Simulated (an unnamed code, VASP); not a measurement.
**SmS in two plane-wave programs**

Wanted: the spread between two codes on one cell, functional and k mesh. The cell is taken from a series of VASP runs on this material, whose earlier steps may have relaxed, scaled or displaced it; both programs get it as it stands.

Calculated with the unnamed code; plane waves, with VASP 6.6.1 beside it; zone-centre phonons at PBEsol, DFT+U.

In doubt: a part-filled 4f shell, where there is one, can sit in one of many states, so energies may not be the lowest and differences between runs may mislead; derivatives with an open 4f shell can jump between states, which bears on forces and vibrations.

## (1) Starting point

The structure is cubic, space group Fm-3m (No. 225). The conventional cell has a = 5.880 Å, b = 5.880 Å, c = 5.880 Å, α = 90.00°, β = 90.00°, γ = 90.00°. Nearest to Sm lie 6 S at 2.94 Å. Nearest to S lie 6 Sm at 2.94 Å. Farther neighbours and most contacts between anions are not listed.

## (2) VASP: zone-centre phonons, PBEsol, DFT+U

Second derivatives magnify differences that forces hide, and they need a tight electronic threshold.

Lines of VASP's logs that name or quote its potential files are left out.

INCAR

```
SYSTEM = SmS
PREC = Accurate
ENCUT = 450
EDIFF = 1E-08
NELM = 150
ISMEAR = 0
SIGMA = 0.05
LREAL = .FALSE.
ALGO = Normal
GGA = PS
NBANDS = 21
ISPIN = 2
MAGMOM = 5 0
LDAU = .TRUE.
LDAUTYPE = 2
LDAUL = 3 -1
LDAUU = 6 0
LDAUJ = 0 0
LDAUPRINT = 1
LASPH = .TRUE.
LMAXMIX = 6
AMIX = 0.2
BMIX = 1E-04
AMIX_MAG = 0.8
BMIX_MAG = 1E-04
LORBIT = 11
LWAVE = .FALSE.
LCHARG = .FALSE.
KPAR = 4
IBRION = 6
NFREE = 2
POTIM = 0.015
NSW = 1
ISIF = 2
```

POSCAR

```
SmS
1.0
    0.0000000000      2.9397575987      2.9397575987
    2.9397575987      0.0000000000      2.9397575987
    2.9397575987      2.9397575987      0.0000000000
Sm S
1 1
Direct
    0.5000000000      0.5000000000      0.5000000000
    0.0000000000      0.0000000000      0.0000000000
```

KPOINTS

```
Automatic mesh
0
Gamma
10 10 10
0 0 0
```

The projector-augmented-wave data sets are Sm and S (PBE family, release 64).

Launch:

```sh
mpirun -np 4 vasp_std
```

Numbers of over 12 decimals in the logs are rounded to 6 here.

Output:

```text
[banner, memory and clock lines left out]
running    4 mpi-ranks, on    1 nodes
 distrk:  each k-point on    1 cores,    4 groups
 distr:  one band on    1 cores,    1 groups

 POSCAR found type information on POSCAR SmS
 POSCAR found :  2 types and       2 ions
|                                                                             |
|               ----> ADVICE to this user running VASP <----                  |
|                                                                             |
|     You enforced a specific xc type in the INCAR file but a different       |
|     [... a line on the potential file left out ...]
|     I HOPE YOU KNOW WHAT YOU ARE DOING!                                     |
|                                                                             |

 LDA part: xc-table for (Slater+PW92), standard interpolation
 POSCAR, INCAR and KPOINTS ok, starting setup
 FFT: planning ... GRIDC
 FFT: planning ... GRID_SOFT
 FFT: planning ... GRID
 WAVECAR not read
 entering main loop
       N       E                     dE             d eps       ncg     rms          rms(c)
DAV:   1     0.133708546645E+03    0.13371E+03   -0.72738E+03  5300   0.347E+03
DAV:   2     0.102252957682E+02   -0.12348E+03   -0.11049E+03  5307   0.334E+02
DAV:   3    -0.764733696025E+01   -0.17873E+02   -0.17450E+02  6491   0.107E+02
DAV:   4    -0.975939693073E+01   -0.21121E+01   -0.20657E+01  7436   0.257E+01
DAV:   5    -0.986593829969E+01   -0.10654E+00   -0.10633E+00  6186   0.638E+00    0.313E+01
DAV:   6    -0.152009944221E+02   -0.53351E+01   -0.54605E+00  6685   0.313E+01    0.200E+01
DAV:   7    -0.152606539823E+02   -0.59660E-01   -0.17647E+00  5525   0.270E+01    0.128E+01
DAV:   8    -0.156426689050E+02   -0.38201E+00   -0.17661E+00  7193   0.131E+01    0.106E+01
DAV:   9    -0.167633544603E+02   -0.11207E+01   -0.13394E+00  6610   0.145E+01    0.737E+00
DAV:  10    -0.168318584021E+02   -0.68504E-01   -0.19584E-01  6687   0.101E+01    0.478E+00
DAV:  11    -0.171966957968E+02   -0.36484E+00   -0.91498E-02  6934   0.600E+00    0.599E+00
DAV:  12    -0.171899788789E+02    0.67169E-02   -0.44803E-03  6689   0.403E-01    0.636E+00
DAV:  13    -0.172905897489E+02   -0.10061E+00   -0.43587E-03  6293   0.156E+00    0.477E+00
DAV:  14    -0.172856699025E+02    0.49198E-02   -0.25238E-02  6231   0.358E+00    0.283E+00
[...]
DAV:  21    -0.172912081080E+02    0.62552E-06   -0.17906E-05  6966   0.534E-02    0.351E-01
DAV:  22    -0.172912130882E+02   -0.49802E-05   -0.73459E-06  7274   0.419E-02    0.125E-01
DAV:  23    -0.172912128402E+02    0.24804E-06   -0.27347E-06  7268   0.271E-02    0.397E-02
DAV:  24    -0.172912135395E+02   -0.69933E-06   -0.38377E-07  7246   0.444E-03    0.504E-02
DAV:  25    -0.172912138357E+02   -0.29625E-06   -0.75905E-07  6680   0.195E-02    0.991E-03
DAV:  26    -0.172912137554E+02    0.80300E-07   -0.23062E-07  7049   0.789E-03    0.181E-02
DAV:  27    -0.172912139632E+02   -0.20781E-06   -0.16417E-07  6002   0.870E-03    0.721E-03
DAV:  28    -0.172912139562E+02    0.70427E-08   -0.69807E-09  4168   0.140E-03
   1 F= -.17291214E+02 E0= -.17291083E+02  d E =-.262289E-03  mag=     6.0000
[...]
2 F= -.17290848E+02 E0= -.17290717E+02  d E =-.262419E-03  mag=     6.0000
[...]
3 F= -.17290848E+02 E0= -.17290717E+02  d E =-.262420E-03  mag=     6.0000
[...]
4 F= -.17290849E+02 E0= -.17290718E+02  d E =-.262418E-03  mag=     6.0000
 Finite differences progress:
  Degree of freedom:   2/  2
  Displacement:        1/  2
  Total:               3/  4
 bond charge predicted
       N       E                     dE             d eps       ncg     rms          rms(c)
DAV:   1    -0.172859537090E+02    0.48957E-02   -0.62133E-01  8648   0.262E+00    0.249E-01
DAV:   2    -0.172910811066E+02   -0.51274E-02   -0.53454E-02 15076   0.190E+00    0.132E-01
DAV:   3    -0.172909765772E+02    0.10453E-03   -0.76657E-04 11672   0.132E-01    0.957E-02
DAV:   4    -0.172908434971E+02    0.13308E-03   -0.66363E-04 13365   0.144E-01    0.468E-02
DAV:   5    -0.172908510059E+02   -0.75087E-05   -0.12310E-04 12281   0.576E-02    0.356E-02
DAV:   6    -0.172908528591E+02   -0.18532E-05   -0.19855E-05 15887   0.304E-02    0.237E-02
DAV:   7    -0.172908490742E+02    0.37849E-05   -0.12891E-05 13423   0.229E-02    0.762E-03
DAV:   8    -0.172908494218E+02   -0.34762E-06   -0.30999E-06 12793   0.998E-03    0.556E-03
DAV:   9    -0.172908494164E+02    0.53915E-08   -0.46836E-07 14843   0.412E-03    0.360E-03
DAV:  10    -0.172908494326E+02   -0.16209E-07   -0.11858E-07 11922   0.215E-03    0.297E-03
DAV:  11    -0.172908494337E+02   -0.10750E-08   -0.10385E-08  7985   0.105E-03
   5 F= -.17290849E+02 E0= -.17290718E+02  d E =-.262419E-03  mag=     6.0000
 Finite differences progress:
  Degree of freedom:   2/  2
  Displacement:        2/  2
  Total:               4/  4
```

Hardware: 4 MPI ranks of Intel Xeon 6975P-C (Granite Rapids), shared host.

From OUTCAR (step 2):

```text
ion  position               nearest neighbor table
   1  0.500  0.500  0.500-   2 2.94   2 2.94   2 2.94   2 2.94   2 2.94   2 2.94
   2  0.000  0.000  0.000-   1 2.94   1 2.94   1 2.94   1 2.94   1 2.94   1 2.94

  LATTYP: Found a face centered cubic cell.
 ALAT       =     5.8795151974

 Subroutine GETGRP returns: Found 48 space group operations
 (whereof 48 operations were pure point group operations)

The static configuration has the point symmetry O_h .

 Found     47 irreducible k-points:

   k-points           NKPTS =     47   k-points in BZ     NKDIM =     47   number of bands    NBANDS=     21

   dimension x,y,z NGX =    30 NGY =   30 NGZ =   30
   dimension x,y,z NGXF=    60 NGYF=   60 NGZF=   60

   ENCUT  =  450.0 eV  33.07 Ry    5.75 a.u.   7.19  7.19  7.19*2*pi/ulx,y,z

   NELECT =      22.0000    total number of electrons

 k-points in reciprocal lattice and weights: Automatic mesh
   0.00000000  0.00000000  0.00000000       0.001
   0.10000000  0.00000000  0.00000000       0.008
   0.20000000  0.00000000  0.00000000       0.008
   0.30000000  0.00000000  0.00000000       0.008
   0.40000000  0.00000000  0.00000000       0.008
   0.50000000  0.00000000  0.00000000       0.004
   0.10000000  0.10000000  0.00000000       0.006
   0.20000000  0.10000000  0.00000000       0.024
   0.30000000  0.10000000  0.00000000       0.024
[...]
-0.30000000  0.40000000  0.20000000       0.024
  -0.30000000  0.50000000  0.20000000       0.012

atom =   1  type =  1  l = 3

 onsite density matrix

spin component  1

  0.9585  0.0000 -0.0077  0.0000  0.0000 -0.0000  0.0000
  0.0000  0.0003  0.0000 -0.0000 -0.0000 -0.0000  0.0000
 -0.0077  0.0000  0.9625 -0.0000  0.0000 -0.0000  0.0000
  0.0000 -0.0000 -0.0000  0.9526 -0.0000  0.0000  0.0000
  0.0000 -0.0000  0.0000 -0.0000  0.9625  0.0000  0.0077
 -0.0000 -0.0000 -0.0000  0.0000  0.0000  0.9685  0.0000
  0.0000  0.0000  0.0000  0.0000  0.0077  0.0000  0.9585

spin component  2

  0.0023 -0.0000  0.0011  0.0000  0.0000 -0.0000  0.0000
 -0.0000  0.0000 -0.0000  0.0000 -0.0000  0.0000  0.0000
  0.0011 -0.0000  0.0017 -0.0000  0.0000  0.0000 -0.0000
  0.0000  0.0000 -0.0000  0.0031  0.0000 -0.0000  0.0000
  0.0000 -0.0000  0.0000  0.0000  0.0017 -0.0000 -0.0011
 -0.0000  0.0000  0.0000 -0.0000 -0.0000  0.0009  0.0000
  0.0000  0.0000 -0.0000  0.0000 -0.0011  0.0000  0.0023

 occupancies and eigenvectors

  o =  0.0000  v =  0.0000  0.0000  0.0000  0.0000  0.0000  0.0000  0.0000  0.0000 -1.0000 -0.0000 -0.0000  0.0000  0.0000 -0.0000      0.0000  0.0000  0.0000  0.0000  0.0000  0.0000  0.0000  0.0000  0.0000  0.0000  0.0000  0.0000  0.0000  0.0000
  o =  0.0003  v =  0.0000 -1.0000  0.0000 -0.0000  0.0000 -0.0000  0.0000  0.0000  0.0000  0.0000  0.0000  0.0000  0.0000  0.0000      0.0000  0.0000  0.0000  0.0000  0.0000  0.0000  0.0000  0.0000  0.0000  0.0000  0.0000  0.0000  0.0000  0.0000
  o =  0.0009  v =  0.0000  0.0000  0.0000  0.0000  0.0000  0.0000  0.0000 -0.0000 -0.0000  0.0000  0.0000  0.7906  0.0000  0.6124      0.0000  0.0000  0.0000  0.0000  0.0000  0.0000  0.0000  0.0000  0.0000  0.0000  0.0000  0.0000  0.0000  0.0000
[...]
8       1.5488      1.00000
      9       3.1492      1.00000
     10       3.1492      1.00000
     11       3.1492      1.00000
     12       4.0662      0.00222
     13       4.0662      0.00222
     14       4.0663      0.00220
     15       5.6016      0.00000
     16       5.6025      0.00000
    ...

 k-point     2 :       0.1000    0.0000    0.0000
  band No.  band energies     occupation
    ...
     10       3.1308      1.00000
     11       3.1496      1.00000
     12       3.8656      0.99765
     13       3.9193      0.90457
     14       3.9199      0.90178
     15       5.6348      0.00000
     16       5.8071      0.00000
     17       5.8074      0.00000
     18       6.2245      0.00000
     19       6.9714      0.00000
    ...

 k-point     3 :       0.2000    0.0000    0.0000
  band No.  band energies     occupation
    ...
     10       3.0897      1.00000
     11       3.1509      1.00000
     12       3.6314      1.00000
     13       3.6988      1.00000
     14       3.6990      1.00000
     15       5.7868      0.00000
     16       6.3382      0.00000
     17       6.3383      0.00000
     18       7.3552      0.00000
     19       7.9836      0.00000
    ...

 k-point     4 :       0.3000    0.0000    0.0000
  band No.  band energies     occupation
    ...
     10       3.0489      1.00000
     11       3.1526      1.00000
     12       3.4935      1.00000
     13       3.5574      1.00000
     14       3.5575      1.00000
     15       6.1700      0.00000
     16       7.1137      0.00000
     17       7.1137      0.00000
     18       8.4052      0.00000
     19       9.0273      0.00000
    ...

 k-point     5 :       0.4000    0.0000    0.0000
  band No.  band energies     occupation
    ...
     10       3.0216      1.00000
     11       3.1539      1.00000
     12       3.4275      1.00000
     13       3.4878      1.00000
     14       3.4878      1.00000
     15       6.8120      0.00000
     16       7.9896      0.00000
     17       7.9897      0.00000
     18       8.5360      0.00000
     19       9.1824      0.00000
    ...

 k-point     6 :       0.5000    0.0000    0.0000
  band No.  band energies     occupation
    ...
     10       3.0122      1.00000
     11       3.1544      1.00000
     12       3.4087      1.00000
     13       3.4672      1.00000
     14       3.4673      1.00000
     15       7.4507      0.00000
     16       7.9970      0.00000
     17       8.4776      0.00000
     18       8.4777      0.00000
     19       9.2441      0.00000
    ...

 spin component 2
 k-point     1 :       0.0000    0.0000    0.0000
  band No.  band energies     occupation
    ...
      4     -12.3413      1.00000
      5      -8.9961      1.00000
      6       1.9821      1.00000
      7       1.9821      1.00000
      8       1.9823      1.00000
      9       6.1235      0.00000
     10       6.2004      0.00000
     11       6.2009      0.00000
     12       6.2009      0.00000
     13       7.3184      0.00000
    ...

  Total        0.0021465     -0.0034786     -0.0034786      0.0000000      0.0000000      0.0000000
  in kB        0.0676817     -0.1096874     -0.1096874      0.0000000      0.0000000      0.0000000
  external PRESSURE =      -0.0505644 kB  Pullay stress =       0.0000000 kB

  energy-cutoff  :      450.00
  volume of cell :       50.81
      direct lattice vectors                 reciprocal lattice vectors
     0.000000000  2.939757599  2.939757599    -0.170082050  0.170082050  0.170082050
     2.939757599  0.000000000  2.939757599     0.170082050 -0.170082050  0.170082050
     2.939757599  2.939757599  0.000000000     0.170082050  0.170082050 -0.170082050

 POSITION                                       TOTAL-FORCE (eV/Angst)
 -----------------------------------------------------------------------------------
      2.93976      2.93976      2.93976        -0.048649      0.000000      0.000000
     -0.01500      0.00000      0.00000         0.048649      0.000000      0.000000
 -----------------------------------------------------------------------------------
    total drift:                               -0.000018     -0.000000     -0.000000

  FREE ENERGIE OF THE ION-ELECTRON SYSTEM (eV)
  ---------------------------------------------------
  free  energy   TOTEN  =       -17.2908494337 eV

  energy  without entropy=      -17.2905870151  energy(sigma->0) =      -17.29071822

 Eigenvectors and eigenvalues of the dynamical matrix
 ----------------------------------------------------

   1 f  =    5.475721 THz    34.404971 2PiTHz  182.650397 cm-1    22.645753 meV
             X         Y         Z           dx          dy          dz
      2.939758  2.939758  2.939758     0.419188   -0.000000   -0.000000
      0.000000  0.000000  0.000000    -0.907900    0.000000   -0.000000

   2 f  =    5.475721 THz    34.404971 2PiTHz  182.650397 cm-1    22.645753 meV
             X         Y         Z           dx          dy          dz
      2.939758  2.939758  2.939758     0.000000   -0.250575    0.336051
      0.000000  0.000000  0.000000     0.000000    0.542709   -0.727838

   3 f  =    5.475721 THz    34.404971 2PiTHz  182.650397 cm-1    22.645753 meV
             X         Y         Z           dx          dy          dz
      2.939758  2.939758  2.939758     0.000000    0.336051    0.250575
      0.000000  0.000000  0.000000    -0.000000   -0.727838   -0.542709

   4 f/i=    0.000410 THz     0.002574 2PiTHz    0.013664 cm-1     0.001694 meV
             X         Y         Z           dx          dy          dz
      2.939758  2.939758  2.939758     0.000000   -0.157127   -0.894199
      0.000000  0.000000  0.000000     0.000000   -0.072548   -0.412862

   5 f/i=    0.000410 THz     0.002574 2PiTHz    0.013664 cm-1     0.001694 meV
             X         Y         Z           dx          dy          dz
      2.939758  2.939758  2.939758     0.902911   -0.093607    0.016449
      0.000000  0.000000  0.000000     0.416885   -0.043220    0.007594

   6 f/i=    0.000410 THz     0.002574 2PiTHz    0.013664 cm-1     0.001694 meV
             X         Y         Z           dx          dy          dz
      2.939758  2.939758  2.939758    -0.095042   -0.889286    0.156264
      0.000000  0.000000  0.000000    -0.043882   -0.410594    0.072149

 ELASTIC MODULI CONTR FROM IONIC RELAXATION (kBar)
 Direction    XX          YY          ZZ          XY          YZ          ZX
 --------------------------------------------------------------------------------
 XX           0.0000      0.0000      0.0000      0.0000      0.0000      0.0000
 YY           0.0000      0.0000      0.0000      0.0000      0.0000      0.0000
 ZZ           0.0000      0.0000      0.0000      0.0000      0.0000      0.0000
 XY           0.0000      0.0000      0.0000      0.0000      0.0000      0.0000
 YZ           0.0000      0.0000      0.0000      0.0000      0.0000      0.0000
 ZX           0.0000      0.0000      0.0000      0.0000      0.0000      0.0000
 --------------------------------------------------------------------------------

 total charge
# of ion       s       p       d       f       tot
--------------------------------------------------
    1        2.021   5.678   0.287   5.767  13.753
    2        1.314   2.429   0.000   0.000   3.743
--------------------------------------------------
tot          3.335   8.107   0.287   5.767  17.496

 magnetization (x)
# of ion       s       p       d       f       tot
--------------------------------------------------
    1       -0.017  -0.087   0.061   5.744   5.701
    2       -0.007  -0.065   0.000   0.000  -0.073
--------------------------------------------------
tot         -0.024  -0.153   0.061   5.744   5.629

[... 5 further parts left out ...]
```

The cell holds one magnetic atom, so no antiferromagnetic order fits into it. The last energy, forces, stress and levels in OUTCAR belong to the last displaced cell, not to the cell of POSCAR. DFT+U on an f shell has many metastable occupations, and no search among them was made.

(Part 1 of 2 ends here.)

[Lines on the potential files, build, host, timing and source positions are cut from VASP's logs without a mark.]

[Logs are printed without paths, hosts, clocks, repeated set-up lines and the standing remarks that a program may print on its own settings, such as how far it seeks lower states.]

[Hosts, paths, dates, database ids (printed as entryN), source tags and the programs' standing remarks are cut or masked in the printed files.]
